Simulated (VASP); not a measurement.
# Sn16Te5Se11 (P1) in VASP: single point with PBE0

Aim: the single point of Sn16Te5Se11 with PBE0.

Everything below comes from runs of VASP 6.6.1. Logs are shortened: lines on timing, memory, paths and dates and some standing lists are left out, and cuts for length are marked.

## (1) The cell of the first run

The typed cell holds 32 atoms: a = 11.618 Å, b = 8.460 Å, c = 8.981 Å, α = 89.99°, β = 90.02°, γ = 90.00°.

## (2) Single point, PBE0

The input, POSCAR:

```
Sn16Te5Se11
1.0
   11.6175800000     -0.0001500000     -0.0016300000
   -0.0001100000      8.4602100000      0.0003800000
   -0.0012700000      0.0004100000      8.9811900000
Se Sn Te
11 16 5
Direct
    0.8535100000      0.1233200000      0.2386800000
    0.3585300000      0.1267000000      0.0110600000
    0.1441700000      0.3747900000      0.2582700000
    0.6420700000      0.3749800000      0.9940400000
    0.3588900000      0.1276200000      0.5100200000
    0.1490400000      0.3747400000      0.7583000000
    0.8533700000      0.6265400000      0.2387700000
    0.6375000000      0.8749400000      0.4905900000
    0.3584400000      0.6228600000      0.0109400000
    0.6447600000      0.8749700000      0.9903500000
    0.3588800000      0.6220700000      0.5100900000
    0.1210400000      0.1381300000      0.0381500000
    0.3826800000      0.3750600000      0.2997400000
    0.6160400000      0.1242800000      0.1980200000
    0.8897000000      0.3747600000      0.4435500000
    0.1222400000      0.1380000000      0.5383100000
    0.3856500000      0.3749300000      0.8010300000
    0.6080400000      0.1135500000      0.7056800000
    0.8797400000      0.3747400000      0.9734100000
    0.1208900000      0.6117700000      0.0384400000
    0.3918200000      0.8750100000      0.3083100000
    0.6158600000      0.6258400000      0.1978100000
    0.8774700000      0.8746700000      0.4486200000
    0.1222300000      0.6118900000      0.5382300000
    0.3877600000      0.8749000000      0.8087300000
    0.6082200000      0.6365700000      0.7058800000
    0.8835100000      0.8747900000      0.9727000000
    0.6370400000      0.3749200000      0.4844500000
    0.8602700000      0.1264100000      0.7387700000
    0.1380800000      0.8748200000      0.2612000000
    0.8603300000      0.6234400000      0.7387300000
    0.1387200000      0.8748000000      0.7614500000
```

The input, INCAR.step1:

```
ALGO = Normal ; EDIFF = 1E-5
ENCUT = 520 ; GGA = PE
ISIF = 2 ; ISMEAR = -1
LASPH = True ; LCHARG = False
LREAL = Auto ; LUSENCCL = False
LWAVE = True ; NBANDS = 182
NELM = 80 ; PREC = Accurate
SIGMA = 0.01
```

The input, INCAR.step2:

```
AEXX = 0.25 ; ALGO = Normal
EDIFF = 1E-6 ; ENCUT = 520
GGA = PE ; ISIF = 2
ISMEAR = -1 ; ISTART = 1
LASPH = True ; LCHARG = False
LHFCALC = True ; LREAL = Auto
LUSENCCL = False ; LWAVE = False
NBANDS = 182 ; NELM = 80
PREC = Accurate ; PRECFOCK = Fast
SIGMA = 0.01
```

The input, KPOINTS:

```
k-points
0
Gamma
  1 1 1
```

Potentials or basis: VASP PAW PBE potentials, release 64 (Se, Sn_d, Te).

The run is started by

```bash
cat potpaw_PBE.64/Se/POTCAR potpaw_PBE.64/Sn_d/POTCAR potpaw_PBE.64/Te/POTCAR > POTCAR
cp INCAR.step1 INCAR
mpirun -np 1 vasp_gam > vasp.out
cp INCAR.step2 INCAR
mpirun -np 1 vasp_gam > vasp.out
```

OUTCAR:

```text
AEXX = 0.25
   EDIFF = 1E-6
   ENCUT = 520
   GGA = PE
   ISIF = 2
   ISMEAR = -1
   ISTART = 1
   LASPH = True
   LHFCALC = True
   LREAL = Auto
   NELM = 80
   PREC = Accurate
   PRECFOCK = Fast

 ion  position               nearest neighbor table
   1  0.854  0.123  0.239-  14 2.78  23 2.84  15 2.84  27 3.20  19 3.21
   2  0.359  0.127  0.011-  12 2.77  25 2.82  17 2.84
   3  0.144  0.375  0.258-  13 2.80  12 2.83  20 2.83  16 3.23  24 3.23
   4  0.642  0.375  0.994-  19 2.77  14 2.82  22 2.82
   5  0.359  0.128  0.510-  16 2.76  21 2.83  13 2.83
   6  0.149  0.375  0.758-  17 2.78  16 2.83  24 2.83  12 3.23  20 3.23
   7  0.853  0.627  0.239-  22 2.78  23 2.84  15 2.85  27 3.20  19 3.21
   8  0.638  0.875  0.491-  23 2.81  26 2.81  18 2.82
   9  0.358  0.623  0.011-  20 2.77  25 2.82  17 2.84
  10  0.645  0.875  0.990-  27 2.78  22 2.83  14 2.84
  11  0.359  0.622  0.510-  24 2.76  21 2.83  13 2.83
  12  0.121  0.138  0.038-   2 2.77   3 2.83  30 3.00   6 3.23  32 3.34  19 3.49  27 3.59
  13  0.383  0.375  0.300-   3 2.80  11 2.83   5 2.83  28 3.39  22 3.56  14 3.56
  14  0.616  0.124  0.198-   1 2.78   4 2.82  10 2.84  28 3.34  21 3.49  13 3.56
  15  0.890  0.375  0.444-   1 2.84   7 2.85  28 2.96  29 3.40  31 3.40  16 3.47  24 3.47
  16  0.122  0.138  0.538-   5 2.76   6 2.83  32 3.00   3 3.23  30 3.34  15 3.47  29 3.54  23 3.70
[... 15 lines left out ...]
  28  0.637  0.375  0.484-  15 2.96  18 2.99  26 2.99  14 3.34  22 3.35  13 3.39
  29  0.860  0.126  0.739-  18 2.95  19 2.98  27 3.00  23 3.37  15 3.40  16 3.54
  30  0.138  0.875  0.261-  21 2.98  20 3.00  12 3.00  24 3.34  16 3.34  23 3.46
  31  0.860  0.623  0.739-  26 2.95  19 2.99  27 3.00  23 3.37  15 3.40  24 3.54
  32  0.139  0.875  0.761-  25 2.92  24 3.00  16 3.00  12 3.34  20 3.34  27 3.52

  LATTYP: Found a triclinic cell.
 ALAT       =     8.9811900992
 B/A-ratio  =     1.2935457314
 C/A-ratio  =     0.9419920874
 COS(alpha) =     0.0000259198
 COS(beta)  =     0.0000905689
 COS(gamma) =     0.0002817118

  Lattice vectors:

 A1 = (   0.0012700000,  -0.0004100000,  -8.9811900000)
 A2 = (  11.6175800000,  -0.0001500000,  -0.0016300000)
 A3 = (   0.0001100000,  -8.4602100000,  -0.0003800000)

Analysis of symmetry for initial positions (statically):
=====================================================================
 Subroutine PRICEL returns:
 Original cell was already a primitive cell.

 Routine SETGRP: Setting up the symmetry group for a
 triclinic supercell.

 Subroutine GETGRP returns: Found  1 space group operations
 (whereof  1 operations were pure point group operations)
 out of a pool of  2 trial point group operations.

The static configuration has the point symmetry C_1 .

Analysis of symmetry for dynamics (positions and initial velocities):
[... 164 lines left out ...]
   IALGO  =     38    algorithm
   IMIX   =      1    mixing-type and parameters
     AMIX     =   0.40;   BMIX     =  1.00
     AMIX_MAG =   1.60;   BMIX_MAG =  1.00
  volume/ion in A,a.u.               =      27.59       186.16
  Fermi-wavevector in a.u.,A,eV,Ry     =   1.167297  2.205871 18.539048  1.362582
  Thomas-Fermi vector in A             =   2.303799
   LORBIT       =      0    0 simple, 1 ext, 2 COOP (PROOUT), +10 PAW based schemes
   GGA     = PE    functional components
   LHFCALC =     T    Hartree Fock is set to
   PRECFOCK=fast      Normal, Fast or Accurate (Low or Medium for compatibility)
   ENCUT4O =  -1.0   cutoff for four orbital integrals eV
   NKREDX  =     1    reduce k-point grid by
   NKREDY  =     1    reduce k-point grid by
   NKREDZ  =     1    reduce k-point grid by
   AEXX    =    0.2500 exact exchange contribution
   HFSCREEN=    0.0000 screening length (either q_TF or 0.3 A-1)
   HFSCREENC=   0.0000 screening length for correlation (either q_TF or 0.3 A-1)
   ENCUTFOCK=  -1.0 apply spherical cutoff to Coloumb kernel
   IVDW    =     0    specifies the selected vdW correction
   LEPSILON=     F    determine dielectric tensor
   LRPA    =     F    only Hartree local field effects (RPA)
 non-spin polarized calculation
  energy-cutoff  :      520.00
  volume of cell :      882.74
 maximum number of plane-waves:     11878
 NGX is ok and might be reduce to    90
  NGX = 48; NGY = 32; NGZ = 36

 number of electron     319.9999986 magnetization

 Free energy of the ion-electron system (eV)
  ---------------------------------------------------
  ext. energy  EPLUGINS =         0.00000000
  ---------------------------------------------------
  free energy    TOTEN  =      -165.00254005 eV

  energy without entropy =     -165.00254005  energy(sigma->0) =     -165.00254005

 E-fermi :   5.4583     XC(G=0):  -7.7079

 val. band max:        5.1531008770   @ k =   0.0000   0.0000   0.0000
 cond. band min:       6.9024587794   @ k =   0.0000   0.0000   0.0000
 fundamental gap:      1.7493579024
 Fermi energy:         5.4582973967

 k-point     1 :       0.0000    0.0000    0.0000
  band No.  band energies     occupation
      1     -18.5920      2.00000
      2     -18.5776      2.00000
      3     -18.5543      2.00000
      4     -18.5453      2.00000
      5     -18.5407      2.00000
      6     -18.5315      2.00000
[... 164 lines left out ...]
    171       7.9503      0.00000
    172       8.1293      0.00000
 [bands above 172 left out]

------------------------ aborting loop because EDIFF is reached ----------------------------------------

  FORCE on cell =-STRESS in cart. coord.  units (eV):
  Direction    XX          YY          ZZ          XY          YZ          ZX
  --------------------------------------------------------------------------------------
  -------------------------------------------------------------------------------------
  Total      -14.6337131     24.5782236     12.3303810     -0.0051622      0.0132391     -0.4592660
  in kB      -26.5603889     44.6098110     22.3798096     -0.0093695      0.0240292     -0.8335741
  external PRESSURE =      13.4764106 kB  Pullay stress =       0.0000000 kB

 VOLUME and BASIS-vectors are now :
 -----------------------------------------------------------------------------
  energy-cutoff  :      520.00
  volume of cell :      882.74
      direct lattice vectors                 reciprocal lattice vectors
    11.617580000 -0.000150000 -0.001630000     0.086076448  0.000001119  0.000012172
    -0.000110000  8.460210000  0.000380000     0.000001525  0.118200376 -0.000005396
    -0.001270000  0.000410000  8.981190000     0.000015622 -0.000005001  0.111343822

 POSITION                                       TOTAL-FORCE (eV/Angst)
 -----------------------------------------------------------------------------------
      9.91540      1.04328      2.14229        -0.786665     -0.016948      0.792376
      4.16522      1.07186      0.09880        -0.635207     -0.050707     -0.701771
      1.67454      3.17089      2.31948         0.712195     -0.002410     -0.905067
      7.45800      3.17272      8.92676         0.655243      0.000417      0.801309
      4.16877      1.07985      4.58005        -0.701362     -0.068330     -0.782290
      1.73048      3.17067      6.81034         0.848816     -0.000995     -0.745188
[... 24 lines left out ...]
      9.99395      5.27461      6.63351        -0.635699     -0.136987      0.739657
      1.61053      7.40128      6.83883         0.611278      0.000553     -0.890768
 -----------------------------------------------------------------------------------
    total drift:                               -0.047963     -0.005719      0.022914

  FREE ENERGIE OF THE ION-ELECTRON SYSTEM (eV)
  ---------------------------------------------------
  free  energy   TOTEN  =      -165.0025400533 eV

  energy  without entropy=     -165.0025400533  energy(sigma->0) =     -165.00254005
```

OUTCAR.step1:

```text
EDIFF = 1E-5
   ENCUT = 520
   GGA = PE
   ISIF = 2
[... 476 lines left out ...]
      4.16877      1.07985      4.58005        -0.530467     -0.075786     -0.656360
      1.73048      3.17067      6.81034         0.672506     -0.000490     -0.626245
[... 24 lines left out ...]
      9.99395      5.27461      6.63351        -0.447492     -0.140004      0.603725
      1.61053      7.40128      6.83883         0.432366      0.000445     -0.797065
 -----------------------------------------------------------------------------------
    total drift:                               -0.049613     -0.006125      0.026149

  FREE ENERGIE OF THE ION-ELECTRON SYSTEM (eV)
  ---------------------------------------------------
  free  energy   TOTEN  =      -120.4550108739 eV

  energy  without entropy=     -120.4550108739  energy(sigma->0) =     -120.45501087
```

OSZICAR.step1:

```text
N       E                     dE             d eps       ncg     rms          rms(c)
DAV:   1     0.572577054843E+04    0.57258E+04   -0.14671E+05   396   0.253E+03
DAV:   2     0.132812529588E+04   -0.43976E+04   -0.43075E+04   364   0.767E+02
DAV:   3     0.929683530985E+02   -0.12352E+04   -0.11879E+04   410   0.281E+02
DAV:   4    -0.107912994945E+03   -0.20088E+03   -0.18588E+03   448   0.100E+02
DAV:   5    -0.122954384142E+03   -0.15041E+02   -0.14376E+02   416   0.227E+01    0.168E+01
DAV:   6    -0.120597846847E+03    0.23565E+01   -0.11304E+01   456   0.934E+00    0.999E+00
DAV:   7    -0.120608024307E+03   -0.10177E-01   -0.66945E+00   472   0.561E+00    0.296E+00
DAV:   8    -0.120440098337E+03    0.16793E+00   -0.13722E+00   448   0.417E+00    0.107E+00
DAV:   9    -0.120452510082E+03   -0.12412E-01   -0.13939E-01   432   0.141E+00    0.502E-01
DAV:  10    -0.120454581316E+03   -0.20712E-02   -0.13278E-02   504   0.448E-01    0.286E-01
DAV:  11    -0.120454901046E+03   -0.31973E-03   -0.18845E-03   480   0.174E-01    0.842E-02
DAV:  12    -0.120455006572E+03   -0.10553E-03   -0.34179E-04   408   0.760E-02    0.347E-02
DAV:  13    -0.120455010874E+03   -0.43015E-05   -0.59815E-05   384   0.285E-02
   1 F= -.12045501E+03 E0= -.12045501E+03  d E =-.101916E-11
```

It took 6.3 min on 1 × NVIDIA H100 80GB with 1 thread of AMD EPYC 7R13 (Zen 3), shared host; peak memory 1.6 GiB.

Results:

* Free energy: -165.0025 eV
* Pressure: 1.3 GPa
* Largest force: 1.223 eV/Å
* Band gap on the k mesh: 1.75 eV

Forces on the atoms (eV/Å):
```
Se  -0.787 -0.017  0.792
Se  -0.635 -0.051 -0.702
Se   0.712 -0.002 -0.905
Se   0.655  0.000  0.801
Se  -0.701 -0.068 -0.782
Se   0.849 -0.001 -0.745
Se  -0.779  0.018  0.793
Se   0.583  0.002  0.764
Se  -0.635  0.053 -0.702
Se   0.875 -0.001  0.854
Se  -0.706  0.068 -0.782
Sn   0.394 -0.032  0.703
Sn  -0.350 -0.002  0.425
Sn   0.371  0.052 -0.637
Sn  -0.471 -0.003 -0.577
Sn   0.449 -0.088  0.714
Sn  -0.408  0.000  0.522
Sn   0.480 -0.013 -0.623
Sn  -0.399 -0.005 -0.758
Sn   0.396  0.035  0.701
Sn  -0.474  0.001  0.612
Sn   0.369 -0.049 -0.636
Sn  -0.386 -0.001 -0.674
Sn   0.449  0.091  0.711
Sn  -0.581  0.002  0.684
Sn   0.478  0.010 -0.625
Sn  -0.327  0.001 -0.559
Te   0.695  0.003  0.805
Te  -0.635  0.134  0.743
Te   0.541  0.000 -0.768
Te  -0.636 -0.137  0.740
Te   0.611  0.001 -0.891
```

Stress tensor (GPa, compression positive):
```
-2.66  0.00 -0.08
 0.00  4.46  0.00
-0.08  0.00  2.24
```

Caveat: the k points lie up to 0.74 Å⁻¹ apart; the PAW data sets were made with another functional, which shifts forces and pressure a little; spin-orbit coupling is left out, which moves the levels of the heavy elements. A k mesh can miss the band edges.
